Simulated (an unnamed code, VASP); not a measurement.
# Ti5As3 (Pnma): VASP beside the unnamed code

Aim: how closely do two programs agree when they are given the same cell, functional and k mesh? Of the first pair: The structure shown is the start of the unnamed-code relaxation below; VASP solves that cell, so the two are compared at the walk's first step.

Main program and level: unnamed code; plane waves, with VASP 6.6.1 beside it; PBEsol.

## (1) The starting structure

Symmetry: Pnma, No. 62, orthorhombic system. The conventional cell has a = 9.821 Å, b = 7.736 Å, c = 6.745 Å, α = 90.00°, β = 90.00°, γ = 90.00°. Ti has 5 As at 2.50 to 2.81 Å and 1 Ti at 2.76 Å nearest. Ti has 6 As at 2.52 to 2.97 Å and 1 Ti at 2.82 Å nearest. Nearest to Ti lie 5 As at 2.62 to 2.65 Å and 3 Ti at 2.76 to 2.82 Å. Nearest to Ti lie 5 As at 2.48 to 2.78 Å. Nearest to As lie 8 Ti at 2.48 to 2.97 Å. Nearest to As lie 9 Ti at 2.62 to 2.81 Å. Farther neighbours are not listed.

## (2) the unnamed code: relaxation, PBEsol

The unnamed code runs on its default PAW (the set named soft_2) files.

The two programs are compared at the cell with which this relaxation starts, whose forces are those of its first step.

Input file input.yaml:

```yaml
crystal:
  lattice:
    - [9.8212984, 0.0, 0.0]
    - [0.0, 7.7364082, 0.0]
    - [0.0, 0.0, 6.744506]
  atoms:
    - { symbol: Ti, position: [0.06118823, 0.0523413, 0.8010055] }
    - { symbol: Ti, position: [0.56118823, 0.4476587, 0.6989945] }
    - { symbol: Ti, position: [0.93881177, 0.5523413, 0.1989945] }
    - { symbol: Ti, position: [0.43881177, 0.9476587, 0.3010055] }
    - { symbol: Ti, position: [0.93881177, 0.9476587, 0.1989945] }
    - { symbol: Ti, position: [0.43881177, 0.5523413, 0.3010055] }
    - { symbol: Ti, position: [0.06118823, 0.4476587, 0.8010055] }
    - { symbol: Ti, position: [0.56118823, 0.0523413, 0.6989945] }
    - { symbol: Ti, position: [0.23085312, 0.25, 0.16935625] }
    - { symbol: Ti, position: [0.73085312, 0.25, 0.33064375] }
    - { symbol: Ti, position: [0.76914688, 0.75, 0.83064375] }
    - { symbol: Ti, position: [0.26914688, 0.75, 0.66935625] }
    - { symbol: Ti, position: [0.00181414, 0.25, 0.47068195] }
    - { symbol: Ti, position: [0.50181414, 0.25, 0.02931805] }
    - { symbol: Ti, position: [0.99818586, 0.75, 0.52931805] }
    - { symbol: Ti, position: [0.49818586, 0.75, 0.97068195] }
    - { symbol: Ti, position: [0.29047474, 0.25, 0.65808579] }
    - { symbol: Ti, position: [0.79047474, 0.25, 0.84191421] }
    - { symbol: Ti, position: [0.70952526, 0.75, 0.34191421] }
    - { symbol: Ti, position: [0.20952526, 0.75, 0.15808579] }
    - { symbol: As, position: [0.48099326, 0.25, 0.41594351] }
    - { symbol: As, position: [0.98099326, 0.25, 0.08405649] }
    - { symbol: As, position: [0.51900674, 0.75, 0.58405649] }
    - { symbol: As, position: [0.01900674, 0.75, 0.91594351] }
    - { symbol: As, position: [0.3250626, 0.00954848, 0.92799737] }
    - { symbol: As, position: [0.8250626, 0.49045152, 0.57200263] }
    - { symbol: As, position: [0.6749374, 0.50954848, 0.07200263] }
    - { symbol: As, position: [0.1749374, 0.99045152, 0.42799737] }
    - { symbol: As, position: [0.6749374, 0.99045152, 0.07200263] }
    - { symbol: As, position: [0.1749374, 0.50954848, 0.42799737] }
    - { symbol: As, position: [0.3250626, 0.49045152, 0.92799737] }
    - { symbol: As, position: [0.8250626, 0.00954848, 0.57200263] }
basis:
  ecutwfc: 420
  xc_grid: 2
hamiltonian:
  xc: pbesol
kpoints:
  mp_grid: { grid: [4, 5, 6] }
scf:
  occupations: { method: fermi_dirac, width: 0.05 }
  max_iter: 150
output:
  forces: true
  stress: true
relax:
  f_tol: 0.01
  max_steps: 60
  cell: {}
checkpoint:
  write: "../pbesol.run"
  compress: false
  write_wavefunctions: false
  write_every: 100000
```

Run with:

```sh
$ dft run input.yaml --threads 4 --pin off --max-ram 6594MiB --backend cpu --events-out ev --progress --plain --runs-dir out
```

Numbers of over 12 decimals in the logs are rounded to 6 here.

The program printed:

```text
Engine: dft, x86_64-unknown-linux-gnu
Pseudopotentials: kind: paw
Pseudopotential: Ti, paw, valence charge 12, recommended cutoff 420 eV (normal), Ti.paw
Pseudopotential: As, paw, valence charge 15, recommended cutoff 420 eV (normal), As.paw
Functional definition: PBEsol
  exchange = pbesol_x
  correlation = pbesol_c
Crystal: 32 atoms, lattice volume = 512.458 Å³
Basis set: ecut = 420 eV, 9975 PW (Γ), exchange–correlation on 144×108×96 points (8 copies of the dense FFT grid, shifted against one another)
Bands: 252, of which v1, the nominal top of the filled ones, is band 210 counted from 1 (209 counted from 0)
Symmetry: 8 space group operations
Space group: Pnma (ITA 62), of the structure as read, at distance tolerance 8.0e-5 Å
k-points: 36 of 120
Non-local potential: Ti, projectors of the file, l = 0: 3, l = 1: 2, l = 2: 3, l = 3: 1
Non-local potential: As, projectors of the file, l = 0: 2, l = 1: 2, l = 2: 3, l = 3: 1
PAW form: soft (Blöchl's): semilocal exchange-correlation on the pseudo side does not see the compensation charge
PAW frozen core: Ti, regenerated for the run's functional, and the local potential with it (the file was generated under x = pbe(κ = 0.804, μ = 0.219515), c = pbe(β = 0.066725))
PAW frozen core: As, regenerated for the run's functional, and the local potential with it (the file was generated under x = pbe(κ = 0.804, μ = 0.219515), c = pbe(β = 0.066725))
PAW one-centre angular grid: Ti, 590 points (default); XC on 64 Gauss nodes
PAW one-centre angular grid: As, 590 points (default); XC on 64 Gauss nodes
Initial density: superposition of atomic densities (neutral atoms: chi_scale 0, normalization atom), corrected by the library's trained network
Initial wavefunctions: pseudopotential atomic-orbital guess
Functional: x = pbesol(κ = 0.804, μ = 0.123457), c = pbesol(β = 0.046)
SCF iter   1: F=—  HF=-107264.968725 eV  |F-HF|=—  |Δ(HF+E_count)|=         —  Δρ=6.72e-3  dr2=2.86e-1  ethr=1.77e-3  ⟨swp⟩=5.9  Hψ=32895  notcnv=0  defer=2
preconditioner: auto → Kerker (q_TF=auto, 2.639 Å⁻¹)  [metal: Δε(μ)=0.006 eV  Ē_g=5.601 eV  σ=0.050 eV  W_gap=0.03  n_scr=150 (ndim 8)  ℏωp=19.4 eV  f_vac=0.000  D(μ)=24.30/eV (n_scr^D=224)]
SCF iter   2: F=—  HF=-107264.919725 eV  |F-HF|=—  |Δ(HF+E_count)|=   4.90e-2  Δρ=3.09e-3  dr2=7.17e-2  ethr=6.82e-5  ⟨swp⟩=2.0  Hψ=12431  notcnv=0  defer=276
SCF iter   3: F=—  HF=-107264.911228 eV  |F-HF|=—  |Δ(HF+E_count)|=   8.50e-3  Δρ=7.49e-4  dr2=4.77e-3  ethr=1.71e-5  ⟨swp⟩=2.0  Hψ=10052  notcnv=0  defer=276
SCF iter   4: F=—  HF=-107264.910353 eV  |F-HF|=—  |Δ(HF+E_count)|=   8.76e-4  Δρ=1.84e-4  dr2=3.97e-4  ethr=1.14e-6  ⟨swp⟩=2.0  Hψ=11052  notcnv=0  defer=276
SCF iter   5: F=—  HF=-107264.910259 eV  |F-HF|=—  |Δ(HF+E_count)|=   9.33e-5  Δρ=5.52e-5  dr2=2.37e-5  ethr=9.46e-8  ⟨swp⟩=2.0  Hψ=14236  notcnv=0  defer=276
SCF iter   6: F=—  HF=-107264.910903 eV  |F-HF|=—  |Δ(HF+E_count)|=   6.44e-4  Δρ=2.67e-5  dr2=6.09e-6  ethr=5.65e-9  ⟨swp⟩=2.0  Hψ=15777  notcnv=0  defer=276
SCF iter   7: F=—  HF=-107264.910900 eV  |F-HF|=—  |Δ(HF+E_count)|=   2.69e-6  Δρ=1.01e-5  dr2=8.26e-7  ethr=1.45e-9  ⟨swp⟩=2.0  Hψ=15728  notcnv=0  defer=276
SCF iter   8: F=-107264.910900 eV  HF=-107264.910900 eV  |F-HF|=2.55e-8  |Δ(HF+E_count)|=   1.54e-7  Δρ=2.55e-6  dr2=4.84e-8  ethr=2.38e-11  ⟨swp⟩=2.2  Hψ=28206  notcnv=0
SCF 1 converged in 8 iterations: F = -107264.910900 eV  dr2 = 4.84e-8
  greatest PAW one-centre occupation: 0.999 electrons in one spin orbital (limit 2), on the As atom at site 23 (counted from 0), in its partial waves of l = 2
relax step   1: F+E_penalty+E_count = -107264.91090000 eV  Δ(F+E_penalty+E_count) = +0.000e0 eV  max|allowed force component| = 4.682e-2 eV/Å  Δτ_max = 0.0000 Å  P = -4.015 GPa  Ω = 512.458 Å³  (8 SCF iters, dr2 threshold 1.00e-7 eV, accepted)
[...]
relax step   5: F+E_penalty+E_count = -107265.11143559 eV  Δ(F+E_penalty+E_count) = -2.156e-4 eV  max|allowed force component| = 2.928e-3 eV/Å  Δτ_max = 0.0035 Å  P = +0.005 GPa  Ω = 497.598 Å³  energy of the carried Pulay correction = +1.872e-3 eV  (6 SCF iters, dr2 threshold 1.25e-8 eV, accepted)
[...]
relax step   6: F+E_penalty+E_count = -107265.10964924 eV  Δ(F+E_penalty+E_count) = +1.786e-3 eV  max|allowed force component| = 2.925e-3 eV/Å  Δτ_max = 0.0000 Å  P = +0.005 GPa  Ω = 497.598 Å³  stress off target by 1.27e-2 GPa  SCF on the basis re-selected at this cell (its energy is not comparable with the rows above)  (6 SCF iters)
basis re-selected at this cell: Δ(F+E_penalty+E_count) = +1.786e-3 eV, ΔP = +0.000 GPa vs the last step (what re-selecting the basis moved, of the pressure what is left beyond the Pulay correction that the steps carried, after the strain that the cell walked since its last selection, with what the two solves' SCF thresholds leave and, on support functions, any second-order correction that the steps lacked; it is no measure of the basis error at this ecutwfc). The dense FFT grid was sized anew with the basis: this SCF ran on 72×54×45 points, the steps before it on 72×54×48, so part of this shift can come from that change (see relax.cell in the input reference). [rest of the remark cut]
SCF converged after 6 iterations
Free energy (F): -107265.109649 eV
Harris-Foulkes:  -107265.109649 eV  (|F-HF|=1.46e-11)
Internal energy: -107264.913323 eV  (E = F + TS)
E sigma→0 (E₀):  -107265.011486 eV
Entropy (-TS):   -0.196326 eV (-6.135 meV/atom)
Fermi energy:    15.540822 eV
--- Per-component energies (eV) ---
  E_band       = -4617.399049
  E_kinetic    = 6759.886441
  E_local      = -31641.747333  (includes V_loc(G=0)·N_el)
  E_nonlocal   = -7813.900966
  E_hartree    = 16091.507580
  E_xc         = -2916.737863
  E_vxc        = -3433.284974  (∫ρ·V_xc dr)
  E_paw        = -41988.400995  (= ΣΔE_a)
  E_vpaw       = -671.369852  (= ΣTr[D̂ρ^β])
  E_aug_tail   = 0.002428  (compensation charges beyond the density's cutoff)
  E_ewald      = -45769.907446
  E_core_change = 14.384830  (= ΣΔE_core)
  E_smearing   = -0.196326  (= −TS)
  E_closure    = -0.000000  (closes the sum)
  Σ components = -107265.109649   (vs F -107265.109649, Δ=0.00e0)
--- Forces (eV/Å), atoms counted from 1 ---
  atom   1  Ti     0.00068852     0.00255626     0.00215089
  atom   2  Ti     0.00068852    -0.00255626    -0.00215089
  atom   3  Ti    -0.00068852     0.00255626    -0.00215089
  atom   4  Ti    -0.00068852    -0.00255626     0.00215089
  atom   5  Ti    -0.00068852    -0.00255626    -0.00215089
  atom   6  Ti    -0.00068852     0.00255626     0.00215089
  atom   7  Ti     0.00068852    -0.00255626     0.00215089
  atom   8  Ti     0.00068852     0.00255626    -0.00215089
  atom   9  Ti     0.00177774     0.00000000     0.00127242
  atom  10  Ti     0.00177774    -0.00000000    -0.00127242
  atom  11  Ti    -0.00177774    -0.00000000    -0.00127242
  atom  12  Ti    -0.00177774     0.00000000     0.00127242
  atom  13  Ti     0.00104351    -0.00000000    -0.00181965
  atom  14  Ti     0.00104351    -0.00000000     0.00181965
  atom  15  Ti    -0.00104351     0.00000000     0.00181965
  atom  16  Ti    -0.00104351     0.00000000    -0.00181965
  atom  17  Ti     0.00115271     0.00000000     0.00238681
  atom  18  Ti     0.00115271     0.00000000    -0.00238681
  atom  19  Ti    -0.00115271    -0.00000000    -0.00238681
  atom  20  Ti    -0.00115271    -0.00000000     0.00238681
  atom  21  As    -0.00036191    -0.00000000    -0.00258298
  atom  22  As    -0.00036191     0.00000000     0.00258298
  atom  23  As     0.00036191     0.00000000     0.00258298
  atom  24  As     0.00036191    -0.00000000    -0.00258298
  atom  25  As     0.00037023    -0.00292524    -0.00091818
  atom  26  As     0.00037023     0.00292524     0.00091818
  atom  27  As    -0.00037023    -0.00292524     0.00091818
  atom  28  As    -0.00037023     0.00292524    -0.00091818
  atom  29  As    -0.00037023     0.00292524     0.00091818
  atom  30  As    -0.00037023    -0.00292524    -0.00091818
  atom  31  As     0.00037023     0.00292524    -0.00091818
  atom  32  As     0.00037023    -0.00292524     0.00091818
  max |Σ_I F_I| component: 2.60e-18 eV/Å
--- Stress (GPa, compression-positive) ---
       -0.000687      -0.000000       0.000000
       -0.000000       0.012746      -0.000000
        0.000000      -0.000000       0.003501
  P = ⅓ Tr σ = 0.0052 GPa (0.052 kbar)
--- Relaxed structure (5 steps of the walk, 5 accepted, 1 SCFs on fresh bases) ---
  F+E_penalty+E_count = -107265.10964924 eV   max|allowed force component| = 2.925e-3 eV/Å   (the final SCF, on the basis selected at the relaxed cell)
  cell:  # Å, volume = 497.5980 Å³
    - [9.702084, 0, 0]
    - [0, 7.698042, -7.355343666505142e-18]
    - [0, -6.412298602703764e-18, 6.662439]
  atoms:
    - { symbol: Ti, position: [0.060250, 0.052341, 0.802502] }
    - { symbol: Ti, position: [0.560250, 0.447659, 0.697498] }
    - { symbol: Ti, position: [0.939750, 0.552341, 0.197498] }
    - { symbol: Ti, position: [0.439750, 0.947659, 0.302502] }
    - { symbol: Ti, position: [0.939750, 0.947659, 0.197498] }
    - { symbol: Ti, position: [0.439750, 0.552341, 0.302502] }
    - { symbol: Ti, position: [0.060250, 0.447659, 0.802502] }
    - { symbol: Ti, position: [0.560250, 0.052341, 0.697498] }
    - { symbol: Ti, position: [0.230783, 0.250000, 0.172124] }
    - { symbol: Ti, position: [0.730783, 0.250000, 0.327876] }
    - { symbol: Ti, position: [0.769217, 0.75, 0.827876] }
    - { symbol: Ti, position: [0.269217, 0.75, 0.672124] }
    - { symbol: Ti, position: [0.00233583, 0.250000, 0.472268] }
    - { symbol: Ti, position: [0.502336, 0.250000, 0.027732] }
    - { symbol: Ti, position: [0.997664, 0.75, 0.527732] }
    - { symbol: Ti, position: [0.497664, 0.75, 0.972268] }
    - { symbol: Ti, position: [0.289779, 0.250000, 0.660262] }
    - { symbol: Ti, position: [0.789779, 0.250000, 0.839738] }
    - { symbol: Ti, position: [0.710221, 0.75, 0.339738] }
    - { symbol: Ti, position: [0.210221, 0.75, 0.160262] }
    - { symbol: As, position: [0.479587, 0.250000, 0.414011] }
    - { symbol: As, position: [0.979587, 0.250000, 0.085989] }
    - { symbol: As, position: [0.520413, 0.75, 0.585989] }
    - { symbol: As, position: [0.020413, 0.75, 0.914011] }
    - { symbol: As, position: [0.324820, 0.00930137, 0.929840] }
    - { symbol: As, position: [0.824820, 0.490699, 0.570160] }
    - { symbol: As, position: [0.675180, 0.509301, 0.070160] }
    - { symbol: As, position: [0.175180, 0.990699, 0.429840] }
    - { symbol: As, position: [0.675180, 0.990699, 0.070160] }
    - { symbol: As, position: [0.175180, 0.509301, 0.429840] }
    - { symbol: As, position: [0.324820, 0.490699, 0.929840] }
    - { symbol: As, position: [0.824820, 0.00930137, 0.570160] }
```

Elapsed: 4.1 min, on 4 threads of Intel Xeon 6975P-C (Granite Rapids), shared host; peak memory 5 GiB.

The column dr2 measures how far the density is from self-consistency, as an energy; F and HF (Harris–Foulkes) agree once it is small.

## (3) VASP: single point, PBEsol, start cell, pair 1

The same cell, functional, mesh and smearing now go to VASP, with its own data sets.

Lines of VASP's logs that name or quote its potential files are left out.

Input file INCAR:

```
SYSTEM = Ti5As3
PREC = Accurate
ENCUT = 400
EDIFF = 1E-06
NELM = 120
ISMEAR = -1
SIGMA = 0.05
LREAL = Auto
ALGO = Normal
GGA = PS
NBANDS = 176
LASPH = .TRUE.
LORBIT = 11
LWAVE = .FALSE.
LCHARG = .FALSE.
ISIF = 2
GGA_COMPAT = .FALSE.
KPAR = 4
```

Input file POSCAR:

```
Ti5As3
1.0
    9.8212980000      0.0000000000      0.0000000000
    0.0000000000      7.7364080000      0.0000000000
    0.0000000000      0.0000000000      6.7445060000
Ti As
20 12
Direct
    0.0611882208      0.0523413127      0.8010054406
    0.5611882208      0.4476586873      0.6989945594
    0.9388117792      0.5523413127      0.1989945594
    0.4388117792      0.9476586873      0.3010054406
    0.9388117792      0.9476586873      0.1989945594
    0.4388117792      0.5523413127      0.3010054406
    0.0611882208      0.4476586873      0.8010054406
    0.5611882208      0.0523413127      0.6989945594
    0.2308531164      0.2500000000      0.1693562138
    0.7308531164      0.2500000000      0.3306437862
    0.7691468837      0.7500000000      0.8306437862
    0.2691468836      0.7500000000      0.6693562138
    0.0018141187      0.2500000000      0.4706819150
    0.5018141187      0.2500000000      0.0293180850
    0.9981858813      0.7500000000      0.5293180850
    0.4981858813      0.7500000000      0.9706819150
    0.2904747417      0.2500000000      0.6580858554
    0.7904747417      0.2500000000      0.8419141446
    0.7095252583      0.7500000000      0.3419141446
    0.2095252583      0.7500000000      0.1580858554
    0.4809932710      0.2500000000      0.4159434360
    0.9809932710      0.2500000000      0.0840565640
    0.5190067290      0.7500000000      0.5840565640
    0.0190067290      0.7500000000      0.9159434360
    0.3250626088      0.0095484881      0.9279973952
    0.8250626088      0.4904515119      0.5720026048
    0.6749373912      0.5095484881      0.0720026048
    0.1749373912      0.9904515119      0.4279973952
    0.6749373912      0.9904515119      0.0720026048
    0.1749373912      0.5095484881      0.4279973952
    0.3250626088      0.4904515119      0.9279973952
    0.8250626088      0.0095484881      0.5720026048
```

Input file KPOINTS:

```
Automatic mesh
0
Gamma
4 5 6
0 0 0
```

The projector-augmented-wave data sets are Ti_sv and As (PBE family, release 64).

Run with:

```sh
$ mpirun -np 4 vasp_std
```

The program printed:

```text
[banner, memory and clock lines left out]
running    4 mpi-ranks, on    1 nodes
[...]
|                                                                             |
|               ----> ADVICE to this user running VASP <----                  |
|                                                                             |
|     You enforced a specific xc type in the INCAR file but a different       |
|     [... a line on the potential file left out ...]
|     I HOPE YOU KNOW WHAT YOU ARE DOING!                                     |
|                                                                             |

 LDA part: xc-table for (Slater+PW92), standard interpolation
 POSCAR, INCAR and KPOINTS ok, starting setup
[...]
entering main loop
       N       E                     dE             d eps       ncg     rms          rms(c)
DAV:   1     0.400641958044E+04    0.40064E+04   -0.12196E+05 12712   0.169E+03
DAV:   2     0.385153602323E+03   -0.36213E+04   -0.35386E+04 12672   0.579E+02
DAV:   3    -0.202997693546E+03   -0.58815E+03   -0.56999E+03 18328   0.203E+02
DAV:   4    -0.283218288509E+03   -0.80221E+02   -0.79040E+02 18432   0.656E+01
[...]
DAV:  16    -0.258530602105E+03    0.85600E-05   -0.16957E-04 19488   0.422E-02    0.178E-02
DAV:  17    -0.258530602558E+03   -0.45248E-06   -0.23841E-05 17776   0.209E-02    0.620E-03
DAV:  18    -0.258530601814E+03    0.74350E-06   -0.76343E-06 12728   0.101E-02
   1 F= -.25853060E+03 E0= -.25842914E+03  d E =-.202930E+00
```

Hardware: 4 MPI ranks of Intel Xeon Platinum 8488C (Sapphire Rapids), shared host.

From OUTCAR (step 3):

```text
  Total      -12.9130203    -12.3569113    -13.7052442      0.0000000      0.0000000      0.0000000
  in kB      -40.3719771    -38.6333271    -42.8488293      0.0000000      0.0000000      0.0000000
  external PRESSURE =     -40.6180445 kB  Pullay stress =       0.0000000 kB

 POSITION                                       TOTAL-FORCE (eV/Angst)
 -----------------------------------------------------------------------------------
      0.60095      0.40493      5.40239         0.002812     -0.004414      0.015038
      5.51160      3.46327      4.71437         0.002812      0.004414     -0.015038
      9.22035      4.27314      1.34212        -0.002812     -0.004414     -0.015038
      4.30970      7.33147      2.03013        -0.002812      0.004414      0.015038
      9.22035      7.33147      1.34212        -0.002812      0.004414     -0.015038
      4.30970      4.27314      2.03013        -0.002812     -0.004414      0.015038
      0.60095      3.46327      5.40239         0.002812      0.004414      0.015038
      5.51160      0.40493      4.71437         0.002812     -0.004414     -0.015038
      2.26728      1.93410      1.14222        -0.020455      0.000000      0.023081
      7.17793      1.93410      2.23003        -0.020455      0.000000     -0.023081
      7.55402      5.80231      5.60228         0.020455      0.000000     -0.023081
      2.64337      5.80231      4.51448         0.020455     -0.000000      0.023081
      0.01782      1.93410      3.17452         0.023036      0.000000      0.024110
      4.92847      1.93410      0.19774         0.023036      0.000000     -0.024110
[...]
-----------------------------------------------------------------------------------
    total drift:                               -0.000002      0.000000     -0.000000

  FREE ENERGIE OF THE ION-ELECTRON SYSTEM (eV)
  ---------------------------------------------------
  free  energy   TOTEN  =      -258.5306018144 eV

  energy  without entropy=     -258.3276720043  energy(sigma->0) =     -258.42913691

[... 3 further parts left out ...]
[key lines of the parts left out:]
E-fermi :   8.9865
```

The run ends at a pressure of -4.06 GPa, with forces up to 0.053 eV/Å.

## (4) Side by side

Known differences besides the potentials themselves: the data sets hold 420 valence electrons in the unnamed code (on its default PAW (the set named soft_2) files) and 300 in VASP; the cutoff is 420 eV in the unnamed code and 400 eV in VASP (PREC = Accurate, projectors in real space); the unnamed code makes its cores anew for this functional, VASP keeps those of its PBE data sets. Total energies have different zeros and are not compared.

Forces on 8 of the 32 atoms, those with the largest forces and the largest differences (eV/Å; atoms numbered as in POSCAR):

```tsv
atom	unnamed code x, y, z	VASP x, y, z
Ti17	-0.025, 0.000, 0.014	-0.045, 0.000, 0.020
Ti18	-0.025, 0.000, -0.014	-0.045, 0.000, -0.020
Ti19	0.025, 0.000, -0.014	0.045, 0.000, -0.020
Ti20	0.025, 0.000, 0.014	0.045, 0.000, 0.020
As21	0.010, 0.000, -0.047	-0.009, 0.000, -0.052
As22	0.010, 0.000, 0.047	-0.009, 0.000, 0.052
As23	-0.010, 0.000, 0.047	0.009, 0.000, 0.052
As24	-0.010, 0.000, -0.047	0.009, 0.000, -0.052
```

The forces differ by 8.1 meV/Å r.m.s., which is 38.3 % of the r.m.s. force of 0.021 eV/Å (both taken over all components).

(Continued in part 2 of 2.)

[Lines on the potential files, build, host, timing and source positions are cut from VASP's logs without a mark.]

[Logs are printed without paths, hosts, clocks, repeated set-up lines and the standing remarks that a program may print on its own settings, such as how far it seeks lower states.]

[Hosts, paths, dates, database ids (printed as entryN), source tags and the programs' standing remarks are cut or masked in the printed files.]

[VASP runs that did not converge can be left out without a line of their own.]
